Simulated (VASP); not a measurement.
# MgFeSiO4 in VASP: further runs

Aim: see how the results for MgFeSiO4 move with the level of theory and the settings. Levels: PBEsol+U, LDA+U. Tasks: single point.

Everything below comes from runs of VASP 6.6.1. Logs are shortened: lines on timing, memory, paths and dates and some standing lists are left out, and cuts for length are marked.

## (1) The cell of the first run

The typed cell holds 28 atoms: a = 6.145 Å, b = 4.818 Å, c = 10.516 Å, α = 90.00°, β = 90.00°, γ = 90.00°.

## (2) Single point, PBEsol+U, collinear spin

INCAR reads:

```
SYSTEM = MgFeSiO4
PREC     = Accurate       ! precision mode
ENCUT    = 520            ! plane-wave cutoff, eV
EDIFF    = 1E-7           ! SCF threshold, eV
ISMEAR   = -1             ! smearing method
SIGMA    = 0.1            ! smearing width, eV
LREAL    = Auto         
LASPH    = .True.         ! aspherical terms in the spheres
NELM     = 150            ! most SCF steps
ALGO     = Normal         ! electronic algorithm
ISIF     = 2              ! what is computed and relaxed
LWAVE    = .False.        ! write WAVECAR
LCHARG   = .False.        ! write CHGCAR
ISPIN    = 2              ! spin polarisation
MAGMOM   = 0 0 0 0 3.8 3.8 -3.8 -3.8 0 0 0 0 -0.02 -0.02 0.02 0.02 -0.02 -0.02 0.02 0.02 0 0 0 0 0 0 0 0 ! initial moments
LORBIT   = 11             ! projections on sites
LMAXMIX  = 4              ! l up to which the mixer works
LDAU     = .True.         ! DFT+U
LDAUTYPE = 2            
LDAUL    = -1 2 -1 -1     ! shell
LDAUU    = 0 4.5 0 0      ! U, eV
LDAUJ    = 0 0 0 0      
LDAUPRINT= 1            
GGA      = PS             ! functional
NBANDS   = 100            ! bands
KPAR     = 4
```

KPOINTS reads:

```
Automatic mesh
0
Gamma
  6 6 4
  0 0 0
```

POSCAR reads:

```
MgFeSiO4
1.0
    6.1453070000      0.0000000000      0.0000000000
    0.0000000000      4.8181990000      0.0000000000
    0.0000000000      0.0000000000     10.5162780000
Mg Fe Si O
4 4 4 16
Direct
    0.7499965000      0.2499705000      0.5000000000
    0.2500035000      0.7500295000      0.0000000000
    0.2500035000      0.2499705000      0.5000000000
    0.7499965000      0.7500295000      0.0000000000
    0.0000000000      0.2620295000      0.2217330000
    0.0000000000      0.7379705000      0.7217330000
    0.5000000000      0.2379455000      0.7782340000
    0.5000000000      0.7620545000      0.2782340000
    0.5000000000      0.6769095000      0.5934780000
    0.5000000000      0.3230905000      0.0934780000
    0.0000000000      0.8230335000      0.4065200000
    0.0000000000      0.1769665000      0.9065200000
    0.5000000000      0.0154485000      0.5870680000
    0.5000000000      0.9845515000      0.0870680000
    0.0000000000      0.4844915000      0.4129330000
    0.0000000000      0.5155085000      0.9129330000
    0.5000000000      0.4775245000      0.9509080000
    0.5000000000      0.5224755000      0.4509080000
    0.0000000000      0.0224215000      0.0490960000
    0.0000000000      0.9775785000      0.5490960000
    0.7151695000      0.5325125000      0.6620280000
    0.2848305000      0.4674875000      0.1620280000
    0.2151705000      0.9674385000      0.3379750000
    0.7848295000      0.0325615000      0.8379750000
    0.7848295000      0.9674385000      0.3379750000
    0.2151705000      0.0325615000      0.8379750000
    0.2848305000      0.5325125000      0.6620280000
    0.7151695000      0.4674875000      0.1620280000
```

Potentials or basis: VASP PAW PBE potentials, release 64 (Mg, Fe, Si, O).

On the command line:

```console
> cat potpaw_PBE.64/Mg/POTCAR potpaw_PBE.64/Fe/POTCAR potpaw_PBE.64/Si/POTCAR potpaw_PBE.64/O/POTCAR > POTCAR
> mpirun -np 4 vasp_std > vasp.out
```

OUTCAR:

```text
SYSTEM = MgFeSiO4
   PREC = Accurate
   ENCUT = 520
   EDIFF = 1E-7
   ISMEAR = -1
   LREAL = Auto
   LASPH = .True.
   NELM = 150
   ISIF = 2
   ISPIN = 2
   LORBIT = 11
   GGA = PS

 ion  position               nearest neighbor table
   1  0.750  0.250  0.500-  20 2.09  18 2.09  13 2.12  15 2.12  25 2.19  21 2.19   9 2.75  11 2.75
                             3 3.07   3 3.07   7 3.31   5 3.31   9 3.31  11 3.31
   2  0.250  0.750  0.000-  19 2.09  17 2.09  14 2.12  16 2.12  26 2.19  22 2.19  10 2.75  12 2.75
                             4 3.07   4 3.07   8 3.31   6 3.31  10 3.31  12 3.31
   3  0.250  0.250  0.500-  20 2.09  18 2.09  13 2.12  15 2.12  23 2.19  27 2.19   9 2.75  11 2.75
                             1 3.07   1 3.07   7 3.31   5 3.31   9 3.31  11 3.31
   4  0.750  0.750  0.000-  19 2.09  17 2.09  14 2.12  16 2.12  24 2.19  28 2.19  10 2.75  12 2.75
                             2 3.07   2 3.07   8 3.31   6 3.31  10 3.31  12 3.31
   5  0.000  0.262  0.222-  22 2.11  28 2.11  19 2.15  15 2.28  25 2.29  23 2.29  11 2.87   3 3.31
                             1 3.31
   6  0.000  0.738  0.722-  21 2.11  27 2.11  20 2.15  16 2.28  26 2.29  24 2.29  12 2.87   4 3.31
                             2 3.31
   7  0.500  0.238  0.778-  24 2.11  26 2.11  17 2.15  13 2.28  21 2.29  27 2.29   9 2.87   3 3.31
                             1 3.31
   8  0.500  0.762  0.278-  23 2.11  25 2.11  18 2.15  14 2.28  22 2.29  28 2.29  10 2.87   4 3.31
                             2 3.31
   9  0.500  0.677  0.593-  13 1.63  21 1.66  27 1.66  18 1.67   1 2.75   3 2.75   7 2.87   3 3.31
[... 9 lines left out ...]
  15  0.000  0.484  0.413-  11 1.63   3 2.12   1 2.12   5 2.28
  16  0.000  0.516  0.913-  12 1.63   4 2.12   2 2.12   6 2.28
  17  0.500  0.478  0.951-  10 1.67   4 2.09   2 2.09   7 2.15
  18  0.500  0.522  0.451-   9 1.67   3 2.09   1 2.09   8 2.15
[... 8 lines left out ...]
  27  0.285  0.533  0.662-   9 1.66   6 2.11   3 2.19   7 2.29
  28  0.715  0.467  0.162-  10 1.66   5 2.11   4 2.19   8 2.29

  LATTYP: Found a simple orthorhombic cell.
 ALAT       =     4.8181990000
 B/A-ratio  =     1.2754365272
 C/A-ratio  =     2.1826159526

  Lattice vectors:

 A1 = (   0.0000000000,  -4.8181990000,   0.0000000000)
 A2 = (   6.1453070000,   0.0000000000,   0.0000000000)
 A3 = (   0.0000000000,   0.0000000000,  10.5162780000)

Analysis of symmetry for initial positions (statically):
=====================================================================
 Subroutine PRICEL returns:
 Original cell was already a primitive cell.

 Routine SETGRP: Setting up the symmetry group for a
 simple orthorhombic supercell.

 Subroutine GETGRP returns: Found  4 space group operations
 (whereof  2 operations were pure point group operations)
 out of a pool of  8 trial point group operations.

The static configuration has the point symmetry C_1h.
 The point group associated with its full space group is C_2v.

Analysis of symmetry for dynamics (positions and initial velocities):
=====================================================================
 Subroutine PRICEL returns:
 Original cell was already a primitive cell.

 Routine SETGRP: Setting up the symmetry group for a
 simple orthorhombic supercell.

 Subroutine GETGRP returns: Found  4 space group operations
 (whereof  2 operations were pure point group operations)
 out of a pool of  8 trial point group operations.

The dynamic configuration has the point symmetry C_1h.
 The point group associated with its full space group is C_2v.

Analysis of structural, dynamic, and magnetic symmetry:
=====================================================================
 Subroutine PRICEL returns:
 Original cell was already a primitive cell.

 Routine SETGRP: Setting up the symmetry group for a
 simple orthorhombic supercell.

 Subroutine GETGRP returns: Found  4 space group operations
 (whereof  2 operations were pure point group operations)
 out of a pool of  8 trial point group operations.

The overall configuration has the point symmetry C_1h.
[... 169 lines left out ...]
   IALGO  =     38    algorithm
   IMIX   =      4    mixing-type and parameters
     AMIX     =   0.40;   BMIX     =  1.00
     AMIX_MAG =   1.60;   BMIX_MAG =  1.00
  volume/ion in A,a.u.               =      11.12        75.05
  Fermi-wavevector in a.u.,A,eV,Ry     =   1.289019  2.435892 22.607023  1.661569
  Thomas-Fermi vector in A             =   2.420937
   LORBIT       =     11    0 simple, 1 ext, 2 COOP (PROOUT), +10 PAW based schemes
 LDA+U is selected, type is set to LDAUTYPE =  2
   angular momentum for each species LDAUL =    -1    2   -1   -1
   U (eV)           for each species LDAUU =   0.0  4.5  0.0  0.0
   J (eV)           for each species LDAUJ =   0.0  0.0  0.0  0.0
   GGA     = PS    functional components
   LHFCALC =     F    Hartree Fock is set to
   AEXX    =    0.0000 exact exchange contribution
[... 21 lines left out ...]
  o =  0.0881  v = -0.7700  0.0000  0.0000 -0.6381  0.0000  0.0000  0.0000  0.0000  0.0000  0.0000      0.0000  0.0000  0.0000  0.0000  0.0000  0.0000  0.0000  0.0000  0.0000  0.0000
  o =  0.9510  v =  0.0000 -0.3242 -0.7568  0.0000 -0.5675  0.0000  0.0000  0.0000  0.0000  0.0000      0.0000  0.0000  0.0000  0.0000  0.0000  0.0000  0.0000  0.0000  0.0000  0.0000
  o =  0.9614  v =  0.0000  0.0000  0.0000  0.0000  0.0000  0.0000 -0.2878 -0.7212  0.0000 -0.6301      0.0000  0.0000  0.0000  0.0000  0.0000  0.0000  0.0000  0.0000  0.0000  0.0000
  o =  0.9680  v =  0.0000  0.0000  0.0000  0.0000  0.0000 -0.6002  0.0000  0.0000  0.7998  0.0000      0.0000  0.0000  0.0000  0.0000  0.0000  0.0000  0.0000  0.0000  0.0000  0.0000
  o =  0.9705  v =  0.0000  0.0000  0.0000  0.0000  0.0000  0.0000 -0.6361 -0.3479  0.0000  0.6887      0.0000  0.0000  0.0000  0.0000  0.0000  0.0000  0.0000  0.0000  0.0000  0.0000
  o =  1.0037  v =  0.0000  0.0000  0.0000  0.0000  0.0000 -0.7998  0.0000  0.0000 -0.6002  0.0000      0.0000  0.0000  0.0000  0.0000  0.0000  0.0000  0.0000  0.0000  0.0000  0.0000
  o =  1.0081  v =  0.0000  0.0000  0.0000  0.0000  0.0000  0.0000  0.7160 -0.5990  0.0000  0.3586      0.0000  0.0000  0.0000  0.0000  0.0000  0.0000  0.0000  0.0000  0.0000  0.0000

 number of electron     151.9999999 magnetization      -0.0000002

 Free energy of the ion-electron system (eV)
  ---------------------------------------------------
  ext. energy  EPLUGINS =         0.00000000
  ---------------------------------------------------
  free energy    TOTEN  =      -207.50043565 eV

  energy without entropy =     -207.50043519  energy(sigma->0) =     -207.50043542

 E-fermi :   5.1497     XC(G=0): -10.6986

 val. band max:        3.4966015851   @ k =   0.5000   0.5000   0.0000
 cond. band min:       6.3445324829   @ k =   0.0000   0.0000   0.0000
 fundamental gap:      2.8479308978
 Fermi energy:         5.1497045997

 spin component 1

 k-point     1 :       0.0000    0.0000    0.0000
  band No.  band energies     occupation
      1     -16.2191      1.00000
      2     -16.0213      1.00000
      3     -15.7767      1.00000
      4     -15.6517      1.00000
      5     -14.5545      1.00000
      6     -14.5263      1.00000
[... 4361 lines left out ...]
     87       9.1306      0.00000
     88       9.3321      0.00000

 [... further k-points ...]

 [bands above 88 left out]

------------------------ aborting loop because EDIFF is reached ----------------------------------------

  FORCE on cell =-STRESS in cart. coord.  units (eV):
  Direction    XX          YY          ZZ          XY          YZ          ZX
  --------------------------------------------------------------------------------------
  -------------------------------------------------------------------------------------
  Total      -10.5445083    -10.0460678    -10.3637119      0.0000000      0.0000000      0.0000000
  in kB      -54.2558458    -51.6911639    -53.3255740      0.0000000      0.0000000      0.0000000
  external PRESSURE =     -53.0908612 kB  Pullay stress =       0.0000000 kB

 VOLUME and BASIS-vectors are now :
 -----------------------------------------------------------------------------
  energy-cutoff  :      520.00
  volume of cell :      311.38
      direct lattice vectors                 reciprocal lattice vectors
     6.145307000  0.000000000  0.000000000     0.162725800  0.000000000  0.000000000
     0.000000000  4.818199000  0.000000000     0.000000000  0.207546430  0.000000000
     0.000000000  0.000000000 10.516278000     0.000000000  0.000000000  0.095090678

 POSITION                                       TOTAL-FORCE (eV/Angst)
 -----------------------------------------------------------------------------------
      4.60896      1.20441      5.25814        -0.000074      0.000793     -0.000386
      1.53635      3.61379      0.00000         0.000074     -0.000793     -0.000386
      1.53635      1.20441      5.25814         0.000074      0.000793     -0.000386
      4.60896      3.61379      0.00000        -0.000074     -0.000793     -0.000386
      0.00000      1.26251      2.33181        -0.000000      0.020370     -0.052655
      0.00000      3.55569      7.58994        -0.000000     -0.020370     -0.052655
[... 20 lines left out ...]
      1.75037      2.56575      6.96207        -0.076831     -0.015327      0.039264
      4.39494      2.25245      1.70393         0.076831      0.015327      0.039264
 -----------------------------------------------------------------------------------
    total drift:                                0.000000      0.000000     -0.001385

  FREE ENERGIE OF THE ION-ELECTRON SYSTEM (eV)
  ---------------------------------------------------
  free  energy   TOTEN  =      -207.5004356476 eV

  energy  without entropy=     -207.5004351899  energy(sigma->0) =     -207.50043542

 total charge

# of ion       s       p       d       tot
------------------------------------------
    1        0.135   0.156   0.067   0.357
    2        0.135   0.156   0.067   0.357
    3        0.135   0.156   0.067   0.357
    4        0.135   0.156   0.067   0.357
    5        0.258   0.308   6.064   6.630
    6        0.258   0.308   6.064   6.630
[... 20 lines left out ...]
   27        1.549   3.537   0.000   5.086
   28        1.549   3.537   0.000   5.086
--------------------------------------------------
tot         29.029  62.649  24.521 116.199

 magnetization (x)

# of ion       s       p       d       tot
------------------------------------------
    1        0.000   0.000   0.000   0.000
    2        0.000   0.000   0.000   0.000
    3        0.000   0.000   0.000   0.000
    4        0.000   0.000   0.000   0.000
    5        0.020   0.020   3.734   3.774
    6        0.020   0.020   3.734   3.774
[... 20 lines left out ...]
   27        0.000   0.004   0.000   0.004
   28        0.000   0.004   0.000   0.004
--------------------------------------------------
tot         -0.000  -0.000   0.000  -0.000
```

It took 48 min on 4 MPI ranks of Intel Xeon Platinum 8488C (Sapphire Rapids), shared host; peak memory 1.7 GiB.

What came out:

```
Free energy                                           : -207.5004 eV
Pressure                                              : -5.3 GPa
Largest force                                         : 0.088 eV/Å
Band gap on the k mesh                                : 2.85 eV, indirect (least direct gap 2.89 eV)
Net moment                                            : 0.00 μB per cell
Site moments                                          : Mg +0.00; Fe +3.77, -3.77; Si +0.00, -0.00; O -0.02, +0.02, +0.00, -0.00 μB
Valence electrons inside the program's atomic spheres : Mg 0.36; Fe 6.63; Si 1.67; O 5.12, 5.11, 5.09
```

Forces on the atoms (eV/Å):
```
Mg   0.000  0.001  0.000
Mg   0.000 -0.001  0.000
Mg   0.000  0.001  0.000
Mg   0.000 -0.001  0.000
Fe   0.000  0.020 -0.053
Fe   0.000 -0.020 -0.053
Fe   0.000 -0.020  0.055
Fe   0.000  0.020  0.055
Si   0.000 -0.002 -0.033
Si   0.000  0.002 -0.033
Si   0.000  0.005  0.036
Si   0.000 -0.005  0.036
O    0.000  0.079  0.033
O    0.000 -0.079  0.033
O    0.000 -0.076 -0.032
O    0.000  0.076 -0.032
O    0.000 -0.029 -0.051
O    0.000  0.029 -0.051
O    0.000  0.035  0.046
O    0.000 -0.035  0.046
O    0.077 -0.015  0.039
O   -0.077  0.015  0.039
O    0.076  0.016 -0.039
O   -0.076 -0.016 -0.039
O   -0.076  0.016 -0.039
O    0.076 -0.016 -0.039
O   -0.077 -0.015  0.039
O    0.077  0.015  0.039
```

Eigenvalues of the final occupation matrices:
| site | spin | trace | eigenvalues |
| --- | --- | --- | --- |
| site 5 d | 1 | 4.91 | 0.96 0.97 0.97 1.00 1.01 |
| site 5 d | 2 | 1.17 | 0.02 0.03 0.08 0.09 0.95 |
| site 6 d | 1 | 4.91 | 0.96 0.97 0.97 1.00 1.01 |
| site 6 d | 2 | 1.17 | 0.02 0.03 0.08 0.09 0.95 |
| site 7 d | 1 | 1.17 | 0.02 0.03 0.08 0.09 0.95 |
| site 7 d | 2 | 4.91 | 0.96 0.97 0.97 1.00 1.01 |
| site 8 d | 1 | 1.17 | 0.02 0.03 0.08 0.09 0.95 |
| site 8 d | 2 | 4.91 | 0.96 0.97 0.97 1.00 1.01 |

Caveat: the PAW data sets were made with another functional, which shifts forces and pressure a little. A k mesh can miss the band edges.

## (3) Single point, LDA+U, collinear spin, antiferromagnetic start

INCAR reads:

```
PREC = Accurate
ENCUT = 520
EDIFF = 1E-7
ISMEAR = -1
SIGMA = 0.1
LREAL = Auto
LASPH = T
NELM = 150
ALGO = Normal
ISIF = 2
LWAVE = F
LCHARG = T
ISPIN = 2
MAGMOM = 0 0 0 0 3.78 3.78 -3.78 -3.78 0 0 0 0 -0.02 -0.02 0.02 0.02 -0.02 -0.02 0.02 0.02 0.01 0.01 -0.01 -0.01 -0.01 -0.01 0.01 0.01
LORBIT = 11
LMAXMIX = 4
LDAU = T
LDAUTYPE = 2
LDAUL = -1 2 -1 -1
LDAUU = 0 4.5 0 0
LDAUJ = 0 0 0 0
LDAUPRINT = 1
GGA = CA
LVHAR = T
NBANDS = 100
KPAR = 4
```

KPOINTS reads:

```
Automatic mesh
0
Gamma
  6 6 4
```

POSCAR is that of step 2.

Potentials or basis: VASP PAW LDA potentials, release 64 (Mg, Fe, Si, O).

On the command line:

```console
> cat potpaw_LDA.64/Mg/POTCAR potpaw_LDA.64/Fe/POTCAR potpaw_LDA.64/Si/POTCAR potpaw_LDA.64/O/POTCAR > POTCAR
> mpirun -np 4 vasp_std > vasp.out
```

Run time: 64 min. Hardware: 4 MPI ranks of Intel Xeon Platinum 8488C (Sapphire Rapids), shared host; peak memory 1.6 GiB.

Results (log left out):

```
Free energy                                           : -217.5548 eV
Pressure                                              : -11.2 GPa
Largest force                                         : 0.203 eV/Å
Band gap on the k mesh                                : 2.76 eV, indirect (least direct gap 2.80 eV)
Net moment                                            : 0.00 μB per cell
Site moments                                          : Mg +0.00; Fe +3.75, -3.75; Si +0.00, -0.00; O -0.02, +0.02, +0.01, -0.01 μB
Valence electrons inside the program's atomic spheres : Mg 0.37; Fe 6.65; Si 1.67; O 5.10, 5.07
```

Forces on the atoms (eV/Å):
```
Mg   0.000  0.001  0.000
Mg   0.000 -0.001  0.000
Mg   0.000  0.001  0.000
Mg   0.000 -0.001  0.000
Fe   0.000  0.020 -0.086
Fe   0.000 -0.020 -0.086
Fe   0.000 -0.019  0.089
Fe   0.000  0.019  0.089
Si   0.000 -0.023 -0.007
Si   0.000  0.023 -0.007
Si   0.000  0.026  0.009
Si   0.000 -0.026  0.009
O    0.000 -0.059  0.043
O    0.000  0.059  0.043
O    0.000  0.061 -0.043
O    0.000 -0.061 -0.043
O    0.000 -0.133  0.144
O    0.000  0.133  0.144
O    0.000  0.140 -0.148
O    0.000 -0.140 -0.148
O   -0.069  0.071 -0.073
O    0.069 -0.071 -0.073
O   -0.069 -0.071  0.072
O    0.069  0.071  0.072
O    0.069 -0.071  0.072
O   -0.069  0.071  0.072
O    0.069  0.071 -0.073
O   -0.069 -0.071 -0.073
```

Stress tensor (GPa, compression positive):
```
-11.44   0.00   0.00
  0.00 -11.19   0.00
  0.00   0.00 -10.95
```

Levels at points of the mesh, in eV from the valence-band top:
Spin up:
| k point | band 74 | band 75 | band 76 | band 77 | band 78 | band 79 |
| --- | --- | --- | --- | --- | --- | --- |
| (0.00, 0.00, 0.00) | -1.09 | -0.12 | -0.04 | 2.76 | 3.43 | 3.48 |
| (0.50, 0.00, 0.00) | -0.94 | -0.11 | -0.07 | 3.44 | 3.53 | 3.54 |
| (0.00, 0.50, 0.00) | -0.96 | -0.08 | -0.06 | 3.40 | 3.44 | 3.57 |
| (0.50, 0.50, 0.00) | -0.89 | -0.02 | 0.00 | 3.50 | 3.51 | 3.51 |
| (0.00, 0.00, 0.50) | -1.11 | -0.08 | -0.08 | 3.30 | 3.30 | 3.60 |
| (0.50, 0.00, 0.50) | -0.98 | -0.09 | -0.09 | 3.49 | 3.49 | 3.57 |
| (0.00, 0.50, 0.50) | -0.97 | -0.07 | -0.07 | 3.41 | 3.41 | 3.58 |
| (0.50, 0.50, 0.50) | -0.97 | -0.01 | -0.01 | 3.51 | 3.51 | 3.51 |
Spin down:
| k point | band 73 | band 74 | band 75 | band 76 | band 77 | band 78 | band 79 | band 80 |
| --- | --- | --- | --- | --- | --- | --- | --- | --- |
| (0.00, 0.00, 0.00) | -1.11 | -1.09 | -0.12 | -0.04 | 2.76 | 3.43 | 3.48 | 3.55 |
| (0.50, 0.00, 0.00) | -1.08 | -0.94 | -0.11 | -0.08 | 3.44 | 3.53 | 3.54 | 3.60 |
| (0.00, 0.50, 0.00) | -0.99 | -0.96 | -0.08 | -0.06 | 3.40 | 3.44 | 3.57 | 3.58 |
| (0.50, 0.50, 0.00) | -1.09 | -0.89 | -0.02 | 0.00 | 3.50 | 3.51 | 3.51 | 3.53 |
| (0.00, 0.00, 0.50) | -1.11 | -1.11 | -0.08 | -0.08 | 3.30 | 3.30 | 3.60 | 3.60 |
| (0.50, 0.00, 0.50) | -0.98 | -0.98 | -0.09 | -0.09 | 3.49 | 3.49 | 3.57 | 3.57 |
| (0.00, 0.50, 0.50) | -0.97 | -0.97 | -0.07 | -0.07 | 3.41 | 3.41 | 3.58 | 3.58 |
| (0.50, 0.50, 0.50) | -0.97 | -0.97 | -0.01 | -0.01 | 3.51 | 3.51 | 3.51 | 3.51 |

Eigenvalues of the final occupation matrices:
```csv
site,spin,trace,eigenvalues
site 5 d,1,4.91,0.96 0.97 0.97 1.00 1.01
site 5 d,2,1.19,0.02 0.03 0.09 0.09 0.95
site 6 d,1,4.91,0.96 0.97 0.97 1.00 1.01
site 6 d,2,1.19,0.02 0.03 0.09 0.09 0.95
site 7 d,1,1.19,0.02 0.03 0.09 0.09 0.95
site 7 d,2,4.91,0.96 0.97 0.97 1.00 1.01
site 8 d,1,1.19,0.02 0.03 0.09 0.09 0.95
site 8 d,2,4.91,0.96 0.97 0.97 1.00 1.01
```
